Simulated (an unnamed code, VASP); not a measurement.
# HfO2 in two plane-wave programs

Wanted: the spread between two codes on one cell, functional and k mesh. The cell is taken from a series of runs on this material, whose earlier steps may have relaxed, scaled, displaced or heated it; both programs get it as it stands.

Method: plane waves, with VASP 6.6.1 beside it; PBE with D3(BJ) and r2SCAN, in the unnamed code.

### Step 1. Starting point

The structure is cubic, space group Fm-3m (No. 225). Conventional cell: a = 5.044 Å, b = 5.044 Å, c = 5.044 Å, α = 90.00°, β = 90.00°, γ = 90.00°. Hf has 8 O at 2.18 Å nearest. O has 4 Hf at 2.18 Å nearest. Farther neighbours and most contacts between anions are not listed.

### Step 2. VASP: relaxation of cell and atoms, PBE with D3(BJ)

The relaxed volume is the usual yardstick between codes: in a stiff, nearly cubic crystal its relative difference is about their pressure difference at one cell divided by the bulk modulus.

Lines of VASP's logs that name or quote its potential files are left out.

INCAR

```
SYSTEM = HfO2
PREC = Accurate
ENCUT = 600
EDIFF = 1E-07
NELM = 120
ISMEAR = 0
SIGMA = 0.01
LREAL = .FALSE.
ALGO = Normal
GGA = PE
IVDW = 12
NBANDS = 17
LASPH = .TRUE.
LORBIT = 11
LWAVE = .FALSE.
LCHARG = .FALSE.
ISIF = 3
IBRION = 2
NSW = 80
EDIFFG = -0.005
GGA_COMPAT = .FALSE.
NELMIN = 4
EFERMI = MIDGAP
KPAR = 2
```

POSCAR

```
HfO2
1.0
    0.0000000000      2.5218800000      2.5218800000
    2.5218800000      0.0000000000      2.5218800000
    2.5218800000      2.5218800000      0.0000000000
Hf O
1 2
Direct
    0.0000000000      0.0000000000      0.0000000000
    0.2500000000      0.2500000000      0.2500000000
    0.7499998017      0.7499998017      0.7499998017
```

KPOINTS

```
Automatic mesh
0
Gamma
8 8 8
0 0 0
```

Potentials, in the order of the species: Hf_pv and O (PBE family, release 64).

The run is started by

```bash
$ mpirun -np 2 vasp_std
```

Numbers of over 12 decimals in the logs are rounded to 6 here.

The log of the run:

```text
[banner, memory and clock lines left out]
running    2 mpi-ranks, on    1 nodes
 distrk:  each k-point on    1 cores,    2 groups
 distr:  one band on    1 cores,    1 groups

 POSCAR found type information on POSCAR HfO
 POSCAR found :  2 types and       3 ions
 LDA part: xc-table for (Slater+PW92), standard interpolation
 POSCAR, INCAR and KPOINTS ok, starting setup
 FFT: planning ... GRIDC
 FFT: planning ... GRID_SOFT
 FFT: planning ... GRID
 WAVECAR not read
 entering main loop
       N       E                     dE             d eps       ncg     rms          rms(c)
DAV:   1     0.103328918967E+03    0.10333E+03   -0.14027E+04   986   0.144E+03
DAV:   2    -0.318214272880E+02   -0.13515E+03   -0.13178E+03  1289   0.319E+02
DAV:   3    -0.359657918618E+02   -0.41444E+01   -0.41321E+01  1111   0.502E+01
DAV:   4    -0.359911100158E+02   -0.25318E-01   -0.25312E-01  1281   0.431E+00
DAV:   5    -0.359912697681E+02   -0.15975E-03   -0.15975E-03  1144   0.319E-01    0.495E+01
DAV:   6    -0.303648687143E+02    0.56264E+01   -0.22760E+01  1023   0.344E+01    0.428E+01
DAV:   7    -0.302792470914E+02    0.85622E-01   -0.72013E-01  1096   0.713E+00    0.294E+01
DAV:   8    -0.302630674458E+02    0.16180E-01   -0.24640E-01  1016   0.485E+00    0.867E+00
DAV:   9    -0.302452634106E+02    0.17804E-01   -0.57793E-02  1036   0.208E+00    0.227E+00
DAV:  10    -0.302454017816E+02   -0.13837E-03   -0.35853E-03  1151   0.476E-01    0.108E-01
DAV:  11    -0.302454088327E+02   -0.70511E-05   -0.18690E-04  1158   0.117E-01    0.186E-01
DAV:  12    -0.302454235176E+02   -0.14685E-04   -0.49093E-05  1028   0.492E-02    0.534E-02
DAV:  13    -0.302454245808E+02   -0.10632E-05   -0.15382E-06  1270   0.104E-02    0.121E-02
DAV:  14    -0.302454248680E+02   -0.28724E-06   -0.20398E-07   991   0.355E-03    0.485E-03
DAV:  15    -0.302454248155E+02    0.52507E-07   -0.13038E-08   646   0.938E-04
   1 F= -.30975936E+02 E0= -.30975936E+02  d E =-.309759E+02
 curvature:   0.00 expect dE= 0.000E+00 dE for cont linesearch  0.000E+00
 trial: gam= 0.00000 g(F)=  0.196E-38 g(S)=  0.239E-03 ort = 0.000E+00 (trialstep = 0.100E+01)
 search vector abs. value=  0.239E-03
 bond charge predicted
       N       E                     dE             d eps       ncg     rms          rms(c)
DAV:   1    -0.302491983793E+02   -0.37735E-02   -0.30098E-02  1020   0.152E+00    0.553E-01
DAV:   2    -0.302481672131E+02    0.10312E-02   -0.42357E-03  1006   0.466E-01    0.175E-01
DAV:   3    -0.302480054222E+02    0.16179E-03   -0.22844E-04  1028   0.126E-01    0.109E-01
DAV:   4    -0.302479668478E+02    0.38574E-04   -0.12854E-04  1063   0.890E-02    0.795E-02
DAV:   5    -0.302479688531E+02   -0.20053E-05   -0.28198E-06  1207   0.137E-02    0.120E-01
DAV:   6    -0.302479643013E+02    0.45518E-05   -0.46432E-06  1132   0.149E-02    0.527E-03
DAV:   7    -0.302479642983E+02    0.29800E-08   -0.15794E-07   941   0.349E-03
   2 F= -.30975870E+02 E0= -.30975870E+02  d E =0.658842E-04
 trial-energy change:    0.000066  1 .order    0.000058   -0.000239    0.000355
 step:   0.3836(harm=  0.4022)  dis= 0.00000  next Energy=   -30.975982 (dE=-0.454E-04)
 bond charge predicted
       N       E                     dE             d eps       ncg     rms          rms(c)
DAV:   1    -0.302469332140E+02    0.10311E-02   -0.11452E-02  1019   0.940E-01    0.339E-01
DAV:   2    -0.302465444671E+02    0.38875E-03   -0.15989E-03  1004   0.287E-01    0.107E-01
DAV:   3    -0.302464833571E+02    0.61110E-04   -0.85228E-05  1025   0.774E-02    0.666E-02
DAV:   4    -0.302464699631E+02    0.13394E-04   -0.48311E-05  1062   0.546E-02    0.489E-02
DAV:   5    -0.302464698198E+02    0.14326E-06   -0.10742E-06  1212   0.843E-03    0.740E-02
DAV:   6    -0.302464711241E+02   -0.13042E-05   -0.17672E-06  1130   0.918E-03    0.323E-03
DAV:   7    -0.302464711243E+02   -0.19031E-09   -0.57303E-08   637   0.216E-03
   3 F= -.30975981E+02 E0= -.30975981E+02  d E =-.451869E-04
 curvature:  -0.20 expect dE=-0.994E-08 dE for cont linesearch -0.994E-08
 trial: gam=-0.01418 g(F)=  0.426E-38 g(S)=  0.495E-07 ort = 0.344E-05 (trialstep = 0.877E+00)
 search vector abs. value=  0.110E-09
 reached required accuracy - stopping structural energy minimisation
```

OUTCAR, selected parts (step 2):

```text
ion  position               nearest neighbor table
   1  0.000  0.000  0.000-   3 2.18   3 2.18   3 2.18   2 2.18   2 2.18   2 2.18   2 2.18   3 2.18

  LATTYP: Found a face centered cubic cell.
 ALAT       =     5.0437600000

 Subroutine GETGRP returns: Found 48 space group operations
 (whereof 48 operations were pure point group operations)

The static configuration has the point symmetry O_h .

 Found     29 irreducible k-points:

   k-points           NKPTS =     29   k-points in BZ     NKDIM =     29   number of bands    NBANDS=     17

   dimension x,y,z NGX =    28 NGY =   28 NGZ =   28
   dimension x,y,z NGXF=    56 NGYF=   56 NGZF=   56

   ENCUT  =  600.0 eV  44.10 Ry    6.64 a.u.   7.12  7.12  7.12*2*pi/ulx,y,z

   NELECT =      22.0000    total number of electrons

 k-points in reciprocal lattice and weights: Automatic mesh
   0.00000000  0.00000000  0.00000000       0.002
   0.12500000  0.00000000  0.00000000       0.016
   0.25000000  0.00000000  0.00000000       0.016
   0.37500000  0.00000000  0.00000000       0.016
   0.50000000  0.00000000  0.00000000       0.008
   0.12500000  0.12500000  0.00000000       0.012
   0.25000000  0.12500000  0.00000000       0.047
   0.37500000  0.12500000  0.00000000       0.047
   0.50000000  0.12500000  0.00000000       0.047
[...]
-0.37500000  0.50000000  0.12500000       0.023
  -0.25000000  0.50000000  0.25000000       0.012

 Edisp (eV)   -0.72791

 average (electrostatic) potential at core
       1 -37.1738       2 -69.4408       3 -69.4408

 E-fermi :   6.3209

 k-point     1 :       0.0000    0.0000    0.0000
  band No.  band energies     occupation
    ...
      7      -1.0305      2.00000
      8      -1.0305      2.00000
      9       3.7864      2.00000
     10       3.7864      2.00000
     11       3.7864      2.00000
     12       8.3171      0.00000
     13       8.3171      0.00000
     14      10.3531      0.00000
     15      15.0039      0.00000
     16      15.0039      0.00000
    ...

 k-point     2 :       0.1250    0.0000    0.0000
  band No.  band energies     occupation
    ...
      7      -0.8772      2.00000
      8      -0.6033      2.00000
      9       3.3284      2.00000
     10       3.4973      2.00000
     11       3.4973      2.00000
     12       8.6144      0.00000
     13       8.6144      0.00000
     14      10.9630      0.00000
     15      14.2889      0.00000
     16      14.7303      0.00000
    ...

 k-point     3 :       0.2500    0.0000    0.0000
  band No.  band energies     occupation
    ...
      7      -0.4989      2.00000
      8       0.3871      2.00000
      9       2.4194      2.00000
     10       2.9714      2.00000
     11       2.9714      2.00000
     12       9.0590      0.00000
     13       9.0590      0.00000
     14      11.5629      0.00000
     15      13.7829      0.00000
     16      14.2414      0.00000
    ...

 Edisp (eV)   -0.72951

  Total       0.00101     0.00101     0.00101     0.00000     0.00000     0.00000
  in kB       0.05051     0.05051     0.05051     0.00000     0.00000     0.00000
  external pressure =        0.05 kB  Pullay stress =        0.00 kB

  energy-cutoff  :      600.00
  volume of cell :       32.12
      direct lattice vectors                 reciprocal lattice vectors
     0.000000000  2.522974615  2.522974615    -0.198178768  0.198178768  0.198178768
     2.522974615 -0.000000000  2.522974615     0.198178768 -0.198178768  0.198178768
     2.522974615  2.522974615  0.000000000     0.198178768  0.198178768 -0.198178768

 POSITION                                       TOTAL-FORCE (eV/Angst)
 -----------------------------------------------------------------------------------
      0.00000      0.00000      0.00000         0.000000      0.000000      0.000000
      1.26149      1.26149      1.26149         0.000000      0.000000      0.000000
      3.78446      3.78446      3.78446        -0.000000     -0.000000     -0.000000
 -----------------------------------------------------------------------------------
    total drift:                                0.001162      0.001162      0.001162

  FREE ENERGIE OF THE ION-ELECTRON SYSTEM (eV)
  ---------------------------------------------------
  free  energy   TOTEN  =       -30.9759813162 eV

  energy  without entropy=      -30.9759813162  energy(sigma->0) =      -30.97598132

 reached required accuracy - stopping structural energy minimisation

 total charge
# of ion       s       p       d       tot
------------------------------------------
    1        0.297   6.591   1.386   8.273
    2        1.559   3.565   0.000   5.123
    3        1.559   3.565   0.000   5.123
--------------------------------------------------
tot          3.414  13.720   1.386  18.520

[... 3 further parts left out ...]
```

### Step 3. The unnamed code: relaxation of cell and atoms, PBE with D3(BJ)

The unnamed code runs on its default PAW (the set named soft_2) files.

The same cell, functional and mesh now go to the unnamed code, which takes its cutoff from its data sets.

input.yaml

```yaml
crystal:
  lattice:
    - [0.0, 2.5218796354, 2.5218796354]
    - [2.5218796354, 0.0, 2.5218796354]
    - [2.5218796354, 2.5218796354, 0.0]
  atoms:
    - { symbol: Hf, position: [0.0, 0.0, 0.0] }
    - { symbol: O, position: [0.25, 0.25, 0.25] }
    - { symbol: O, position: [0.75, 0.75, 0.75] }
kpoints:
  mp_grid: { grid: [8, 8, 8] }
hamiltonian:
  xc: pbe
  dispersion: d3bj
scf:
  occupations: { method: fixed }
output:
  forces: true
  stress: true
  eigenvalues: true
relax:
  adjacent_minimum: "off"
  f_tol: 0.001
  max_steps: 60
  cell: { stress_tol: 0.01 }
```

The run is started by

```bash
$ dft run input.yaml --threads 4 --pin off --max-ram 16384MiB --backend cpu --events-out ev --progress --plain --runs-dir out
```

The log of the run:

```text
Engine: dft, aarch64-unknown-linux-gnu
Pseudopotentials: kind: paw
Pseudopotential: Hf, paw, valence charge 26, recommended cutoff 420 eV (normal), Hf.paw
Pseudopotential: O, paw, valence charge 6, recommended cutoff 420 eV (normal), O.paw
Functional definition: PBE
  parameter kappa = 0.804
  parameter beta = 0.066725
  exchange = pbe_x(kappa = kappa, mu = beta*pi^2/3)
  correlation = pbe_c(beta = beta)
Crystal: 3 atoms, lattice volume = 32.078 Å³
Basis set: ecut = 420 eV, 609 PW (Γ), exchange–correlation on 48×48×48 points (8 copies of the dense FFT grid, shifted against one another)
Bands: 23, of which v1, the nominal top of the filled ones, is band 19 counted from 1 (18 counted from 0)
Symmetry: 48 space group operations
Space group: Fm-3m (ITA 225), of the structure as read, at distance tolerance 3.2e-5 Å
k-points: 29 of 512
Non-local potential: Hf, projectors of the file, l = 0: 3, l = 1: 2, l = 2: 2, l = 3: 3
Non-local potential: O, projectors of the file, l = 0: 2, l = 1: 2, l = 2: 1
PAW form: soft (Blöchl's): semilocal exchange-correlation on the pseudo side does not see the compensation charge
PAW one-centre angular grid: Hf, 590 points (default); XC on 64 Gauss nodes
PAW one-centre angular grid: O, 110 points (default); XC on 64 Gauss nodes
Initial density: superposition of atomic densities (neutral atoms: chi_scale 0, normalization atom), corrected by the library's trained network
Initial wavefunctions: pseudopotential atomic-orbital guess
Functional: x = pbe(κ = 0.804, μ = 0.219515), c = pbe(β = 0.066725)
SCF iter   1: F=—  HF=-16862.113331 eV  |F-HF|=—  |Δ(HF+E_count)|=         —  Δρ=2.49e-3  dr2=1.38e-3  ethr=1.77e-3  ⟨swp⟩=4.0  Hψ=2194  notcnv=0  defer=56
preconditioner: auto → none  [insulator: Δε(μ)=3.841 eV  Ē_g=18.355 eV  n_scr=14 (ndim 8)  ℏωp=39.3 eV  f_vac=0.061  ε∞_Penn≈5.6]
SCF iter   2: F=—  HF=-16862.114289 eV  |F-HF|=—  |Δ(HF+E_count)|=   9.58e-4  Δρ=1.82e-3  dr2=7.00e-4  ethr=3.63e-6  ⟨swp⟩=2.0  Hψ=1406  notcnv=0  defer=58
SCF iter   3: F=—  HF=-16862.114249 eV  |F-HF|=—  |Δ(HF+E_count)|=   3.96e-5  Δρ=7.37e-4  dr2=6.99e-5  ethr=1.84e-6  ⟨swp⟩=2.0  Hψ=1092  notcnv=0  defer=58
SCF iter   4: F=—  HF=-16862.114361 eV  |F-HF|=—  |Δ(HF+E_count)|=   1.11e-4  Δρ=9.27e-5  dr2=1.88e-6  ethr=1.84e-7  ⟨swp⟩=2.0  Hψ=1230  notcnv=0  defer=56
SCF iter   5: F=—  HF=-16862.114360 eV  |F-HF|=—  |Δ(HF+E_count)|=   2.56e-7  Δρ=5.28e-5  dr2=5.64e-7  ethr=4.94e-9  ⟨swp⟩=2.1  Hψ=1194  notcnv=0  defer=57
SCF iter   6: F=—  HF=-16862.114360 eV  |F-HF|=—  |Δ(HF+E_count)|=   7.39e-8  Δρ=2.64e-5  dr2=1.08e-7  ethr=1.48e-9  ⟨swp⟩=2.2  Hψ=857  notcnv=0  defer=57
SCF iter   7: F=-16862.114360 eV  HF=-16862.114360 eV  |F-HF|=1.33e-8  |Δ(HF+E_count)|=   3.31e-8  Δρ=9.28e-6  dr2=2.12e-8  ethr=2.63e-10  ⟨swp⟩=7.2  Hψ=3057  notcnv=0
SCF 1 converged in 7 iterations: F = -16862.114360 eV  dr2 = 2.12e-8
  greatest PAW one-centre occupation: 0.999 electrons in one spin orbital (limit 2), on the Hf atom at site 0 (counted from 0), in its partial waves of l = 3
relax step   1: F+E_penalty+E_count = -16862.11436025 eV  Δ(F+E_penalty+E_count) = +0.000e0 eV  max|allowed force component| = 2.120e-18 eV/Å  Δτ_max = 0.0000 Å  P = +4.528 GPa  Ω = 32.078 Å³  (7 SCF iters, dr2 threshold 1.00e-7 eV, accepted)
[...]
relax step   5: F+E_penalty+E_count = -16862.12221005 eV  Δ(F+E_penalty+E_count) = -3.431e-3 eV  max|allowed force component| = 1.041e-17 eV/Å  Δτ_max = 0.0000 Å  P = +0.173 GPa  Ω = 32.613 Å³  stress off target by 1.73e-1 GPa  SCF on the basis re-selected at this cell (its energy is not comparable with the rows above)  (8 SCF iters)
[...]
relax step   6: F+E_penalty+E_count = -16862.12209261 eV  Δ(F+E_penalty+E_count) = +1.174e-4 eV  max|allowed force component| = 1.465e-17 eV/Å  Δτ_max = 0.0000 Å  P = -0.010 GPa  Ω = 32.636 Å³  energy of the carried Pulay correction = -1.291e-4 eV  (4 SCF iters, dr2 threshold 7.45e-8 eV, accepted)
[...]
relax step   7: F+E_penalty+E_count = -16862.12209995 eV  Δ(F+E_penalty+E_count) = -7.340e-6 eV  max|allowed force component| = 1.426e-17 eV/Å  Δτ_max = 0.0000 Å  P = +0.000 GPa  Ω = 32.634 Å³  energy of the carried Pulay correction = -1.218e-4 eV  (5 SCF iters, dr2 threshold 2.66e-10 eV, accepted)
[...]
relax step   8: F+E_penalty+E_count = -16862.12209995 eV  Δ(F+E_penalty+E_count) = -4.729e-11 eV  max|allowed force component| = 1.465e-17 eV/Å  Δτ_max = 0.0000 Å  P = +0.003 GPa  Ω = 32.634 Å³  stress off target by 3.09e-3 GPa  SCF on the basis re-selected at this cell (its energy is not comparable with the rows above)  (8 SCF iters)
basis re-selected at this cell: Δ(F+E_penalty+E_count) = -4.729e-11 eV, ΔP = +0.003 GPa vs the last step (what re-selecting the basis moved, of the pressure what is left beyond the Pulay correction that the steps carried, after the strain that the cell walked since its last selection, with what the two solves' SCF thresholds leave and, on support functions, any second-order correction that the steps lacked; it is no  [...]
SCF converged after 8 iterations
Free energy (F): -16862.122100 eV
Harris-Foulkes:  -16862.122100 eV  (|F-HF|=3.64e-12)
Internal energy: -16862.122100 eV  (E = F + TS)
E sigma→0 (E₀):  -16862.122100 eV
Fermi energy:    16.025526 eV
--- Per-component energies (eV) ---
  E_band       = 52.320875
  E_kinetic    = 772.146048
  E_local      = -5740.385391  (includes V_loc(G=0)·N_el)
  E_nonlocal   = -1147.258294
  E_hartree    = 2633.845287
  E_xc         = -447.953676
  E_vxc        = -455.098123  (∫ρ·V_xc dr)
  E_paw        = -7242.725054  (= ΣΔE_a)
  E_vpaw       = 1355.221044  (= ΣTr[D̂ρ^β])
  E_aug_tail   = 0.005017  (compensation charges beyond the density's cutoff)
  E_ewald      = -5689.078435
  E_disp       = -0.717601  (pairwise vdW)
  E_smearing   = -0.000000  (= −TS)
  E_closure    = 0.000000  (closes the sum)
  Σ components = -16862.122100   (vs F -16862.122100, Δ=0.00e0)
--- Forces (eV/Å), atoms counted from 1 ---
  atom   1  Hf    -0.00000000     0.00000000    -0.00000000
  atom   2  O      0.00000000     0.00000000     0.00000000
  atom   3  O     -0.00000000    -0.00000000    -0.00000000
  max |Σ_I F_I| component: 3.47e-18 eV/Å
--- Stress (GPa, compression-positive) ---
        0.003089      -0.000000      -0.000000
       -0.000000       0.003089       0.000000
       -0.000000      -0.000000       0.003089
  P = ⅓ Tr σ = 0.0031 GPa (0.031 kbar)
--- Band table (eV; the first three rows and the last of 29) ---
  k-point 0: bands = [... 15 lower, 10.6413, 15.4096, 15.4096, 15.4096, 19.9045, 19.9045, 21.7963, 26.4383]
  k-point 1: bands = [... 15 lower, 11.0716, 14.9479, 15.1229, 15.1229, 20.1911, 20.1911, 22.4058, 25.7433]
  k-point 2: bands = [... 15 lower, 12.0603, 14.0322, 14.6016, 14.6016, 20.6203, 20.6203, 23.0435, 25.2267]
  k-point 28: bands = [... 15 lower, 13.4374, 13.4374, 14.5857, 15.8167, 20.8340, 21.1789, 23.0957, 23.0957]
--- Relaxed structure (6 steps of the walk, 6 accepted, 2 SCFs on fresh bases) ---
  F+E_penalty+E_count = -16862.12209995 eV   max|allowed force component| = 1.465e-17 eV/Å   (the final SCF, on the basis selected at the relaxed cell)
  cell:  # Å, volume = 32.6344 Å³
    - [0, 2.536384, 2.536384]
    - [2.536384, 0, 2.536384]
    - [2.536384, 2.536384, 0]
  atoms:
    - { symbol: Hf, position: [0, 0, 0] }
    - { symbol: O, position: [0.250000, 0.250000, 0.250000] }
    - { symbol: O, position: [0.750000, 0.750000, 0.750000] }
```

The job ended after 3.7 s (4 threads of Arm Neoverse V1, shared host; peak memory 0.33 GiB).

The column dr2 measures how far the density is from self-consistency, as an energy; F and HF (Harris–Foulkes) agree once it is small.

### Step 4. Comparison

Known differences besides the potentials themselves: fixed occupations in the unnamed code, narrow Gaussian smearing in VASP; the data sets hold 38 valence electrons in the unnamed code (on its default PAW (the set named soft_2) files) and 22 in VASP; the cutoff is 420 eV in the unnamed code and 600 eV in VASP; the unnamed code adds a Pulay correction to the stress that steers its cell, VASP none. Total energies have different zeros and are not compared.

The two programs side by side:

```csv
quantity,unnamed code,VASP,difference
volume (Å³),32.63,32.12,+1.60 %
"edge a after relaxation, in the typed setting (Å)",3.587,3.568,+0.53 %
```

(Continued in part 2 of 2.)

[Lines on the potential files, build, host, timing and source positions are cut from VASP's logs without a mark.]

[Logs are printed without paths, hosts, clocks, repeated set-up lines and the standing remarks that a program may print on its own settings, such as how far it seeks lower states.]

[Hosts, paths, dates, database ids (printed as entryN), source tags and the programs' standing remarks are cut or masked in the printed files.]

[VASP runs that did not converge can be left out without a line of their own.]
